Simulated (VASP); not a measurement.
# MoPt (P-6m2) in VASP: further runs, part 2 of 2

VASP 6.6.1.

### 3 Single point, PBEsol (strain -0.0750 x Voigt [1, 1, 0, 0, 0, 0], atoms carried along)

INCAR reads:

```
SYSTEM = MoPt
PREC     = Accurate       ! precision mode
ENCUT    = 520            ! plane-wave cutoff, eV
EDIFF    = 1E-6           ! SCF threshold, eV
ISMEAR   = 0              ! smearing method
SIGMA    = 0.15           ! smearing width, eV
LREAL    = .False.        ! projectors in reciprocal space
LASPH    = .True.         ! aspherical terms in the spheres
NELM     = 80             ! most SCF steps
ALGO     = Fast           ! electronic algorithm
ISIF     = 2              ! what is computed and relaxed
LWAVE    = .False.        ! write WAVECAR
LCHARG   = .False.        ! write CHGCAR
GGA      = PS             ! functional
NBANDS   = 19             ! bands
```

KPOINTS reads:

```
Automatic mesh
0
Gamma
  21 21 10
  0 0 0
```

POSCAR reads:

```
MoPt
1.0
    2.6098641228      0.0000000000      0.0000000000
   -1.3049320614      2.2602086308      0.0000000000
    0.0000000000      0.0000000000      4.5270880000
Mo Pt
1 1
Direct
    0.6666666667      0.3333333333      0.0000000000
    0.3333333333      0.6666666667      0.5000000000
```

Potentials or basis: VASP PAW PBE potentials, release 64 (Mo_sv, Pt).

Command:

```
cat potpaw_PBE.64/Mo_sv/POTCAR potpaw_PBE.64/Pt/POTCAR > POTCAR
mpirun -np 1 vasp_std > vasp.out
```

It took 1.9 min on 1 thread of Intel Xeon Platinum 8259CL at 2.50GHz (Skylake/Cascade Lake), shared host; peak memory 0.26 GiB.

It converged, with:

| Property | Result |
| --- | --- |
| Free energy | -18.5953 eV |
| Pressure | 45.5 GPa |
| Band gap on the k mesh | none (metal or under the smearing width) |

Stress tensor (GPa, compression positive):
```
56.52  0.00  0.00
 0.00 56.52  0.00
 0.00  0.00 23.58
```

Levels at points of the mesh, in eV from the Fermi level:
```
           k point  band 8  band 9  band 10  band 11  band 12  band 13  band 14  band 15  band 16  band 17
(0.00, 0.00, 0.00)   -4.72   -3.74    -2.26    -2.26    -0.93    -0.93    -0.51     2.81     2.81     9.06
(0.00, 0.00, 0.50)   -4.81   -4.81    -3.27    -2.64    -2.64    -0.15    -0.15     2.72     2.72    12.72
```

Caveat: so large a pressure means that the cell lies far from this level's equilibrium, or that cutoff or potentials fall short; the potentials were made for another functional, which shifts forces and pressure.

### 4 Single point, PBEsol (strain -0.0500 x Voigt [1, 1, 0, 0, 0, 0], atoms carried along)

INCAR reads:

```
SYSTEM = MoPt
ALGO     = Fast           ! electronic algorithm
EDIFF    = 1E-7           ! SCF threshold, eV
ENCUT    = 520            ! plane-wave cutoff, eV
GGA      = PS             ! functional
ISIF     = 2              ! what is computed and relaxed
ISMEAR   = 0              ! smearing method
LASPH    = .TRUE.         ! aspherical terms in the spheres
LCHARG   = .TRUE.         ! write CHGCAR
LELF     = .TRUE.         ! ELF
LREAL    = .FALSE.        ! projectors in reciprocal space
LVHAR    = .TRUE.       
LWAVE    = .FALSE.        ! write WAVECAR
NBANDS   = 19             ! bands
NELM     = 60             ! most SCF steps
PREC     = Accurate       ! precision mode
SIGMA    = 0.15           ! smearing width, eV
```

KPOINTS reads:

```
k-points
0
G
  21 21 10
  0 0 0
```

POSCAR reads:

```
MoPt
1.0
    2.6804009910      0.0000000000      0.0000000000
   -1.3402004955      2.3212953505      0.0000000000
    0.0000000000      0.0000000000      4.5270880000
Mo Pt
1 1
Direct
    0.6666666667      0.3333333333      0.0000000000
    0.3333333333      0.6666666667      0.5000000000
```

Command:

```
cat potpaw_PBE.64/Mo_sv/POTCAR potpaw_PBE.64/Pt/POTCAR > POTCAR
mpirun -np 1 vasp_std > vasp.out
```

Wall time 2.4 min (1 thread of Intel Xeon Platinum 8259CL at 2.50GHz (Skylake/Cascade Lake), shared host); peak memory 0.27 GiB.

It converged, with:

```
Free energy            : -18.9704 eV
Pressure               : 21.2 GPa
Band gap on the k mesh : none (metal or under the smearing width)
```

Stress tensor (GPa, compression positive):
```
26.96  0.00  0.00
 0.00 26.96  0.00
 0.00  0.00  9.83
```

Levels at points of the mesh, in eV from the Fermi level:
| k point | band 8 | band 9 | band 10 | band 11 | band 12 | band 13 | band 14 | band 15 | band 16 | band 17 |
| --- | --- | --- | --- | --- | --- | --- | --- | --- | --- | --- |
| (0.00, 0.00, 0.00) | -4.34 | -3.25 | -2.30 | -2.30 | -0.81 | -0.81 | -0.23 | 2.56 | 2.56 | 8.81 |
| (0.00, 0.00, 0.50) | -4.45 | -4.45 | -2.81 | -2.64 | -2.64 | -0.04 | -0.04 | 2.47 | 2.47 | 12.78 |

Caveat: so large a pressure means that the cell lies far from this level's equilibrium, or that cutoff or potentials fall short; the potentials were made for another functional, which shifts forces and pressure. Spin-orbit coupling is left out, which matters for the levels of Pt.

### 5 Single point, PBEsol (strain +0.0250 x Voigt [1, 1, 0, 0, 0, 0], atoms carried along)

INCAR reads:

```
  ALGO = Fast
  EDIFF = 1E-6
  ENCUT = 520
  GGA = PS
  ISIF = 2
  ISMEAR = 0
  LASPH = True
  LCHARG = False
  LREAL = False
  LWAVE = False
  NBANDS = 19
  NELM = 100
  PREC = Accurate
  SIGMA = 0.15
```

KPOINTS reads:

```
k-points
0
Gamma
  21 21 10
```

POSCAR reads:

```
MoPt
1.0
    2.8920115955      0.0000000000      0.0000000000
   -1.4460057978      2.5045555098      0.0000000000
    0.0000000000      0.0000000000      4.5270880000
Mo Pt
1 1
Direct
    0.6666666667      0.3333333333      0.0000000000
    0.3333333333      0.6666666667      0.5000000000
```

Command:

```
cat potpaw_PBE.64/Mo_sv/POTCAR potpaw_PBE.64/Pt/POTCAR > POTCAR
mpirun -np 1 vasp_std > vasp.out
```

Wall time 2.1 min (1 thread of Intel Xeon Platinum 8259CL at 2.50GHz (Skylake/Cascade Lake), shared host); peak memory 0.3 GiB.

The run converged. Its results:

- Free energy: -18.9076 eV
- Pressure: -20.9 GPa
- Band gap on the k mesh: none (metal or under the smearing width)

Stress tensor (GPa, compression positive):
```
-22.93   0.00   0.00
  0.00 -22.93   0.00
  0.00   0.00 -16.74
```

Levels at points of the mesh, in eV from the Fermi level:
```csv
k point,band 8,band 9,band 10,band 11,band 12,band 13,band 14,band 15,band 16,band 17
"(0.00, 0.00, 0.00)",-3.52,-2.39,-2.39,-2.10,-0.60,-0.60,0.51,1.93,1.93,8.10
"(0.00, 0.00, 0.50)",-3.68,-3.68,-2.65,-2.65,-1.76,0.16,0.16,1.85,1.85,12.81
```

Caveat: so large a pressure means that the cell lies far from this level's equilibrium, or that cutoff or potentials fall short; the potentials were made for another functional, which shifts forces and pressure.

### 6 Single point, PBEsol (strain +0.0500 x Voigt [1, 1, 0, 0, 0, 0], atoms carried along)

INCAR reads:

```
SYSTEM = MoPt
PREC     = Accurate       ! precision mode
ENCUT    = 520            ! plane-wave cutoff, eV
EDIFF    = 1E-7           ! SCF threshold, eV
ISMEAR   = 0              ! smearing method
SIGMA    = 0.15           ! smearing width, eV
LREAL    = .FALSE.        ! projectors in reciprocal space
LASPH    = .TRUE.         ! aspherical terms in the spheres
NELM     = 100            ! most SCF steps
ALGO     = Fast           ! electronic algorithm
ISIF     = 2              ! what is computed and relaxed
LWAVE    = .FALSE.        ! write WAVECAR
LCHARG   = .FALSE.        ! write CHGCAR
GGA      = PS             ! functional
NBANDS   = 19             ! bands
```

KPOINTS reads:

```
regular mesh
0
G
  21 21 10
  0 0 0
```

POSCAR reads:

```
MoPt
1.0
    2.9625484637      0.0000000000      0.0000000000
   -1.4812742319      2.5656422295      0.0000000000
    0.0000000000      0.0000000000      4.5270880000
Mo Pt
1 1
Direct
    0.6666666667      0.3333333333      0.0000000000
    0.3333333333      0.6666666667      0.5000000000
```

Potentials or basis: VASP PAW PBE potentials, release 64 (Mo_sv, Pt).

Command:

```
cat potpaw_PBE.64/Mo_sv/POTCAR potpaw_PBE.64/Pt/POTCAR > POTCAR
mpirun -np 1 vasp_std > vasp.out
```

It took 2.5 min on 1 thread of Intel Xeon Platinum 8259CL at 2.50GHz (Skylake/Cascade Lake), shared host; peak memory 0.31 GiB.

Results (log left out):

```yaml
Free_energy: -18.6337 eV
Pressure: -28.2 GPa
Band_gap_on_the_k_mesh: none (metal or under the smearing width)
```

Stress tensor (GPa, compression positive):
```
-30.91   0.00   0.00
  0.00 -30.91   0.00
  0.00   0.00 -22.72
```

Levels at points of the mesh, in eV from the Fermi level:
| k point | band 8 | band 9 | band 10 | band 11 | band 12 | band 13 | band 14 | band 15 | band 16 | band 17 |
| --- | --- | --- | --- | --- | --- | --- | --- | --- | --- | --- |
| (0.00, 0.00, 0.00) | -3.30 | -2.39 | -2.39 | -1.80 | -0.55 | -0.55 | 0.75 | 1.76 | 1.76 | 7.90 |
| (0.00, 0.00, 0.50) | -3.48 | -3.48 | -2.63 | -2.63 | -1.49 | 0.21 | 0.21 | 1.69 | 1.69 | 12.76 |

Caveat: so large a pressure means that the cell lies far from this level's equilibrium, or that cutoff or potentials fall short; the potentials were made for another functional, which shifts forces and pressure.

### 7 Summary

```tsv
cell	further INCAR settings	gap on the mesh (eV)	pressure (GPa)
strain -0.1000 x Voigt [1, 1, 0, 0, 0, 0], atoms carried along	ALGO = Fast; EDIFF = 1e-06; NBANDS = 19	none	77.7
strain -0.0750 x Voigt [1, 1, 0, 0, 0, 0], atoms carried along	ALGO = Fast; EDIFF = 1e-06; NBANDS = 19	none	45.5
strain -0.0500 x Voigt [1, 1, 0, 0, 0, 0], atoms carried along	ALGO = Fast; EDIFF = 1e-07; NBANDS = 19	none	21.2
strain +0.0250 x Voigt [1, 1, 0, 0, 0, 0], atoms carried along	ALGO = Fast; EDIFF = 1e-06; NBANDS = 19	none	-20.9
strain +0.0500 x Voigt [1, 1, 0, 0, 0, 0], atoms carried along	ALGO = Fast; EDIFF = 1e-07; NBANDS = 19	none	-28.2
```

Alike in all rows: task single point; level PBEsol; potentials or basis VASP PAW PBE potentials, release 64 (Mo_sv, Pt); no spin polarisation; k mesh 21 × 21 × 10; cutoff (eV) 520; smearing gaussian 0.15 eV.

Caveats: so large a pressure means that the cell lies far from this level's equilibrium, or that cutoff or potentials fall short; the potentials were made for another functional, which shifts forces and pressure; the cell as given lies far from equilibrium (some runs).

Absolute energies hang on the potentials; compare differences alone.
